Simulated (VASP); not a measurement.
# GaNi (P4/mmm) in VASP: further runs

The runs below take GaNi through single point, with PBEsol.

Everything below comes from runs of VASP 6.6.1. Logs are shortened: lines on timing, memory, paths and dates and some standing lists are left out, and cuts for length are marked.

## (1) The cell of the first run

Symmetry: P4/mmm, No. 123, tetragonal system. The conventional cell has a = 2.958 Å, b = 2.958 Å, c = 3.030 Å, α = 90.00°, β = 90.00°, γ = 90.00°. Around Ga (site symmetry 4/mmm) lie 8 Ni at 2.58 Å and 4 Ga at 2.96 Å. Ni (site symmetry 4/mmm) has 8 Ga at 2.58 Å and 4 Ni at 2.96 Å as nearest neighbours.

## (2) Single point, PBEsol (strain +0.025 along x and y, +0.050 along z, atoms carried along)

Contents of INCAR:

```
  PREC = Accurate
  ENCUT = 520
  EDIFF = 1E-6
  ISMEAR = 0
  SIGMA = 0.15
  LREAL = F
  LASPH = T
  NELM = 80
  ALGO = Fast
  ISIF = 2
  LWAVE = F
  LCHARG = T
  GGA = PS
  LELF = T
  LVHAR = T
  NBANDS = 18
```

Contents of KPOINTS:

```
Automatic mesh
0
Gamma
  16 16 16
```

Contents of POSCAR:

```
GaNi
1.0
    2.9581500000      0.0000000000      0.0000000000
    0.0000000000      2.9581500000      0.0000000000
    0.0000000000      0.0000000000      3.0303000000
Ga Ni
1 1
Direct
    0.0000000000      0.0000000000      0.0000000000
    0.5000000000      0.5000000000      0.5000000000
```

Potentials or basis: VASP PAW PBE potentials, release 64 (Ga_d, Ni).

Run with:

```
$ cat potpaw_PBE.64/Ga_d/POTCAR potpaw_PBE.64/Ni/POTCAR > POTCAR
$ mpirun -np 1 vasp_std > vasp.out
```

OUTCAR:

```text
PREC = Accurate
   ENCUT = 520
   EDIFF = 1E-6
   ISMEAR = 0
   LREAL = F
   LASPH = T
   NELM = 80
   ISIF = 2
   GGA = PS

 ion  position               nearest neighbor table
   1  0.000  0.000  0.000-   2 2.58   2 2.58   2 2.58   2 2.58   2 2.58   2 2.58   2 2.58   2 2.58

   2  0.500  0.500  0.500-   1 2.58   1 2.58   1 2.58   1 2.58   1 2.58   1 2.58   1 2.58   1 2.58

  LATTYP: Found a simple tetragonal cell.
 ALAT       =     2.9581500000
 C/A-ratio  =     1.0243902439

  Lattice vectors:

 A1 = (   2.9581500000,   0.0000000000,   0.0000000000)
 A2 = (   0.0000000000,   2.9581500000,   0.0000000000)
 A3 = (   0.0000000000,   0.0000000000,   3.0303000000)

Analysis of symmetry for initial positions (statically):
=====================================================================
 Subroutine PRICEL returns:
 Original cell was already a primitive cell.

 Routine SETGRP: Setting up the symmetry group for a
 simple tetragonal supercell.

 Subroutine GETGRP returns: Found 16 space group operations
 (whereof 16 operations were pure point group operations)
 out of a pool of 16 trial point group operations.

The static configuration has the point symmetry D_4h.

Analysis of symmetry for dynamics (positions and initial velocities):
=====================================================================
 Subroutine PRICEL returns:
 Original cell was already a primitive cell.

 Routine SETGRP: Setting up the symmetry group for a
 simple tetragonal supercell.

 Subroutine GETGRP returns: Found 16 space group operations
 (whereof 16 operations were pure point group operations)
 out of a pool of 16 trial point group operations.

The dynamic configuration has the point symmetry D_4h.

 Subroutine INISYM returns: Found 16 space group operations
 (whereof 16 operations are pure point group operations),
 and found     1 'primitive' translations

----------------------------------------------------------------------------------------

                                     Primitive cell

  volume of cell :      26.5171

  direct lattice vectors                    reciprocal lattice vectors
     2.958150000  0.000000000  0.000000000     0.338049119  0.000000000  0.000000000
     0.000000000  2.958150000  0.000000000     0.000000000  0.338049119  0.000000000
     0.000000000  0.000000000  3.030300000     0.000000000  0.000000000  0.330000330

  length of vectors
     2.958150000  2.958150000  3.030300000     0.338049119  0.338049119  0.330000330

  position of ions in fractional coordinates (direct lattice)
     0.000000000  0.000000000  0.000000000
     0.500000000  0.500000000  0.500000000

  ion indices of the primitive-cell ions
   primitive index   ion index
                 1           1
                 2           2

----------------------------------------------------------------------------------------

 KPOINTS: Automatic mesh

Automatic generation of k-mesh.
 Grid dimensions read from file:
 generate k-points for:   16   16   16

 Generating k-lattice:

  Cartesian coordinates                     Fractional coordinates (reciprocal lattice)
     0.021128070  0.000000000  0.000000000     0.062500000  0.000000000  0.000000000
     0.000000000  0.021128070  0.000000000     0.000000000  0.062500000  0.000000000
     0.000000000  0.000000000  0.020625021     0.000000000  0.000000000  0.062500000

  Length of vectors
     0.021128070  0.021128070  0.020625021

  Shift w.r.t. Gamma in fractional coordinates (k-lattice)
     0.000000000  0.000000000  0.000000000

 Subroutine IBZKPT returns following result:
 ===========================================

 Found    405 irreducible k-points:

 Following reciprocal coordinates:
            Coordinates               Weight
  0.000000  0.000000  0.000000      1.000000
  0.062500  0.000000  0.000000      4.000000
  0.125000  0.000000  0.000000      4.000000
  0.187500  0.000000  0.000000      4.000000
  0.250000  0.000000  0.000000      4.000000
  0.312500  0.000000  0.000000      4.000000
[... 16 lines left out ...]
  0.437500  0.125000  0.000000      8.000000
  0.500000  0.125000  0.000000      4.000000
 [... further k-points ...]
   k-points           NKPTS =    405   k-points in BZ     NKDIM =    405   number of bands    NBANDS=     18
   number of dos      NEDOS =    301   number of ions     NIONS =      2
   total plane-waves  NPLWV =  13824
   dimension x,y,z NGX =    24 NGY =   24 NGZ =   24
   dimension x,y,z NGXF=    48 NGYF=   48 NGZF=   48
   ions per type =               1   1
   NGX,Y,Z   is equivalent  to a cutoff of  13.49, 13.49, 13.17 a.u.
   NGXF,Y,Z  is equivalent  to a cutoff of  26.98, 26.98, 26.33 a.u.
 SYSTEM =  unknown system
   PREC   = accura    normal or accurate (medium, high low for compatibility)
   ISTART =      0    job   : 0-new  1-cont  2-samecut
   ICHARG =      2    charge: 1-file 2-atom 10-const
   ISPIN  =      1    spin polarized calculation?
   LNONCOLLINEAR =      F non collinear calculations
   LSORBIT =      F    spin-orbit coupling
   LASPH  =      T    aspherical Exc in radial PAW
   ENCUT  =  520.0 eV  38.22 Ry    6.18 a.u.   5.50  5.50  5.63*2*pi/ulx,y,z
   NELM   =     80;   NELMIN=  2; NELMDL= -5     # of ELM steps
   EDIFF  = 0.1E-05   stopping-criterion for ELM
   LREAL  =      F    real-space projection
   EDIFFG = 0.1E-04   stopping-criterion for IOM
   NSW    =      0    number of steps for IOM
   IBRION =     -1    ionic relax: 0-MD 1-quasi-New 2-CG
   NFREE  =      0    steps in history (QN), initial steepest desc. (CG)
   ISIF   =      2    stress and relaxation
   ISYM   =      2    0-nonsym 1-usesym 2-fastsym
   POTIM  = 0.5000    time-step for ionic-motion
   TEBEG  =    0.0;   TEEND  =   0.0 temperature during run
   PSTRESS=    0.0 pullay stress
   NELECT =      23.0000    total number of electrons
   NUPDOWN=      -1.0000    fix difference up-down
   EMIN   =  10.00;   EMAX   =-10.00  energy-range for DOS
   EFERMI =   0.00;   METHOD = LEGACY
   ISMEAR =     0;   SIGMA  =   0.15  broadening in eV -4-tet -1-fermi 0-gaus
   EFERMI_NEDOS =   21; number of points for ismear=-14 and -15
   IALGO  =     68    algorithm
   IMIX   =      4    mixing-type and parameters
     AMIX     =   0.40;   BMIX     =  1.00
     AMIX_MAG =   1.60;   BMIX_MAG =  1.00
  volume/ion in A,a.u.               =      13.26        89.47
  Fermi-wavevector in a.u.,A,eV,Ry     =   1.561261  2.950355 33.164679  2.437535
  Thomas-Fermi vector in A             =   2.664352
   LORBIT       =      0    0 simple, 1 ext, 2 COOP (PROOUT), +10 PAW based schemes
   GGA     = PS    functional components
   LHFCALC =     F    Hartree Fock is set to
   AEXX    =    0.0000 exact exchange contribution
   IVDW    =     0    specifies the selected vdW correction
   LEPSILON=     F    determine dielectric tensor
   LRPA    =     F    only Hartree local field effects (RPA)
 non-spin polarized calculation
 RMM-DIIS sequential band-by-band and
 Gauss-broadening in eV      SIGMA  =   0.15
  energy-cutoff  :      520.00
  volume of cell :       26.52
 maximum number of plane-waves:       739
 NGX is ok and might be reduce to    24
   NGX = 11   NGY = 11   NGZ = 11

 number of electron      22.9999992 magnetization

 Free energy of the ion-electron system (eV)
  ---------------------------------------------------
  ext. energy  EPLUGINS =         0.00000000
  ---------------------------------------------------
  free energy    TOTEN  =       -10.19257242 eV

  energy without entropy =      -10.18212557  energy(sigma->0) =      -10.18734900

 E-fermi :   8.0435     XC(G=0): -12.6795

 val. band max:        8.0398614367   @ k =   0.5000   0.2500   0.5000
 cond. band min:       8.0537565708   @ k =   0.3750   0.1250   0.3125
 fundamental gap:      0.0138951340
 Fermi energy:         8.0435276217

 k-point     1 :       0.0000    0.0000    0.0000
  band No.  band energies     occupation
      1      -7.0105      2.00000
      2      -6.9901      2.00000
      3      -6.7448      2.00000
      4      -6.7448      2.00000
      5      -6.7361      2.00000
      6      -3.3406      2.00000
[... 10 lines left out ...]
     17      18.4859      0.00000
     18      29.8362      0.00000

 k-point     2 :       0.0625    0.0000    0.0000
  band No.  band energies     occupation
      1      -7.0044      2.00000
      2      -6.9862      2.00000
      3      -6.7481      2.00000
      4      -6.7441      2.00000
      5      -6.7393      2.00000
      6      -3.2717      2.00000
[... 10 lines left out ...]
     17      19.1912      0.00000
     18      29.5316      0.00000

 k-point     3 :       0.1250    0.0000    0.0000
  band No.  band energies     occupation
      1      -6.9939      2.00000
      2      -6.9689      2.00000
      3      -6.7574      2.00000
      4      -6.7483      2.00000
      5      -6.7424      2.00000
      6      -3.0649      2.00000
[... 10 lines left out ...]
     17      20.9590      0.00000
     18      27.5823      0.00000

 k-point     4 :       0.1875    0.0000    0.0000
  band No.  band energies     occupation
      1      -6.9858      2.00000
      2      -6.9359      2.00000
      3      -6.7714      2.00000
      4      -6.7618      2.00000
      5      -6.7397      2.00000
      6      -2.7204      2.00000
[... 375 lines left out ...]
      4      -6.8085      2.00000
      5      -6.7460      2.00000
      6      -0.6454      2.00000
[... 10 lines left out ...]
     17      21.1185      0.00000
     18      22.3489      0.00000

 k-point    23 :       0.4375    0.1250    0.0000
  band No.  band energies     occupation
      1      -6.9365      2.00000
      2      -6.8427      2.00000
      3      -6.8276      2.00000
      4      -6.7863      2.00000
      5      -6.7446      2.00000
      6       0.1433      2.00000
[... 10 lines left out ...]
     17      19.9211      0.00000
     18      21.9954      0.00000

 k-point    24 :       0.5000    0.1250    0.0000
  band No.  band energies     occupation
      1      -6.9352      2.00000
      2      -6.8463      2.00000
      3      -6.8309      2.00000
      4      -6.7786      2.00000
      5      -6.7441      2.00000
      6       0.6685      2.00000
[... 10 lines left out ...]
     17      19.4404      0.00000
     18      21.7124      0.00000

 [... further k-points ...]
[... 5 lines left out ...]
  --------------------------------------------------------------------------------------
  -------------------------------------------------------------------------------------
  Total       -2.3226921     -2.3226921     -2.4200547      0.0000000      0.0000000      0.0000000
  in kB     -140.3383017   -140.3383017   -146.2210045      0.0000000      0.0000000      0.0000000
  external PRESSURE =    -142.2992026 kB  Pullay stress =       0.0000000 kB

 VOLUME and BASIS-vectors are now :
 -----------------------------------------------------------------------------
  energy-cutoff  :      520.00
  volume of cell :       26.52
      direct lattice vectors                 reciprocal lattice vectors
     2.958150000  0.000000000  0.000000000     0.338049119  0.000000000  0.000000000
     0.000000000  2.958150000  0.000000000     0.000000000  0.338049119  0.000000000
     0.000000000  0.000000000  3.030300000     0.000000000  0.000000000  0.330000330

 POSITION                                       TOTAL-FORCE (eV/Angst)
 -----------------------------------------------------------------------------------
      0.00000      0.00000      0.00000         0.000000      0.000000      0.000000
      1.47907      1.47907      1.51515         0.000000      0.000000      0.000000
 -----------------------------------------------------------------------------------
    total drift:                                0.000000      0.000000     -0.000000

  FREE ENERGIE OF THE ION-ELECTRON SYSTEM (eV)
  ---------------------------------------------------
  free  energy   TOTEN  =       -10.1925724219 eV

  energy  without entropy=      -10.1821255691  energy(sigma->0) =      -10.18734900
```

Run time: 57 s. Hardware: 1 thread of Intel Xeon 6975P-C (Granite Rapids), shared host; peak memory 0.31 GiB.

What came out:

```
Free energy            : -10.1926 eV
Pressure               : -14.2 GPa
Band gap on the k mesh : none (metal or under the smearing width)
```

Stress tensor (GPa, compression positive):
```
-14.03   0.00   0.00
  0.00 -14.03   0.00
  0.00   0.00 -14.62
```

Levels at points of the mesh, in eV from the Fermi level:
```tsv
k point	band 8	band 9	band 10	band 11	band 12	band 13	band 14	band 15	band 16	band 17
(0.00, 0.00, 0.00)	-2.52	-1.26	-1.26	-1.21	4.13	4.91	4.91	9.56	10.24	10.44
(0.50, 0.00, 0.00)	-2.32	-2.05	-1.92	-1.24	-0.51	9.04	9.67	10.91	11.00	11.72
(0.50, 0.50, 0.00)	-2.82	-2.47	-1.64	-1.64	-0.80	1.18	2.19	10.15	13.82	13.82
(0.00, 0.00, 0.50)	-2.36	-1.93	-1.93	-1.20	-0.66	9.45	9.45	11.25	11.55	11.55
(0.50, 0.00, 0.50)	-2.90	-2.54	-1.58	-1.56	-0.85	1.07	1.97	10.68	14.40	14.46
(0.50, 0.50, 0.50)	-3.73	-0.84	-0.78	-0.05	3.38	3.38	3.41	3.68	3.68	3.93
```

Caveat: the PAW data sets were made with another functional, which shifts forces and pressure a little.

## (3) Single point, PBEsol (strain +0.050 along x and y, +0.025 along z, atoms carried along)

Contents of INCAR:

```
  ALGO = Fast
  EDIFF = 1E-6
  ENCUT = 520
  GGA = PS
  ISIF = 2
  ISMEAR = 0
  LASPH = T
  LCHARG = F
  LREAL = F
  LWAVE = F
  NBANDS = 18
  NELM = 60
  PREC = Accurate
  SIGMA = 0.15
```

Contents of KPOINTS:

```
k-points
0
Gamma
  16 16 16
```

Contents of POSCAR:

```
GaNi
1.0
    3.0303000000      0.0000000000      0.0000000000
    0.0000000000      3.0303000000      0.0000000000
    0.0000000000      0.0000000000      2.9581500000
Ga Ni
1 1
Direct
    0.0000000000      0.0000000000      0.0000000000
    0.5000000000      0.5000000000      0.5000000000
```

Potentials or basis: VASP PAW PBE potentials, release 64 (Ga_d, Ni).

Run with:

```
$ cat potpaw_PBE.64/Ga_d/POTCAR potpaw_PBE.64/Ni/POTCAR > POTCAR
$ mpirun -np 1 vasp_std > vasp.out
```

Run time: 58 s. Hardware: 1 thread of Intel Xeon 6975P-C (Granite Rapids), shared host; peak memory 0.31 GiB.

Results (log left out):

```yaml
Free_energy: -10.1290 eV
Pressure: -16.7 GPa
Band_gap_on_the_k_mesh: none (metal or under the smearing width)
```

Stress tensor (GPa, compression positive):
```
-16.91   0.00   0.00
  0.00 -16.91   0.00
  0.00   0.00 -16.34
```

Levels at points of the mesh, in eV from the Fermi level:
| k point | band 8 | band 9 | band 10 | band 11 | band 12 | band 13 | band 14 | band 15 | band 16 | band 17 |
| --- | --- | --- | --- | --- | --- | --- | --- | --- | --- | --- |
| (0.00, 0.00, 0.00) | -2.43 | -1.23 | -1.18 | -1.18 | 4.34 | 4.34 | 5.12 | 9.48 | 9.77 | 10.41 |
| (0.50, 0.00, 0.00) | -2.26 | -1.94 | -1.81 | -1.17 | -0.59 | 8.92 | 9.55 | 10.90 | 10.96 | 11.72 |
| (0.50, 0.50, 0.00) | -2.90 | -2.49 | -1.49 | -1.49 | -0.83 | 0.96 | 1.83 | 10.65 | 14.46 | 14.46 |
| (0.00, 0.00, 0.50) | -2.22 | -1.93 | -1.93 | -1.21 | -0.45 | 9.13 | 9.13 | 11.03 | 11.08 | 11.08 |
| (0.50, 0.00, 0.50) | -2.70 | -2.41 | -1.57 | -1.55 | -0.79 | 1.06 | 2.06 | 10.12 | 13.82 | 13.88 |
| (0.50, 0.50, 0.50) | -3.61 | -0.81 | -0.76 | -0.17 | 3.36 | 3.39 | 3.39 | 3.53 | 3.78 | 3.78 |

Caveat: so large a pressure means that the cell lies far from this level's equilibrium, or that cutoff or potentials fall short; the potentials were made for another functional, which shifts forces and pressure.
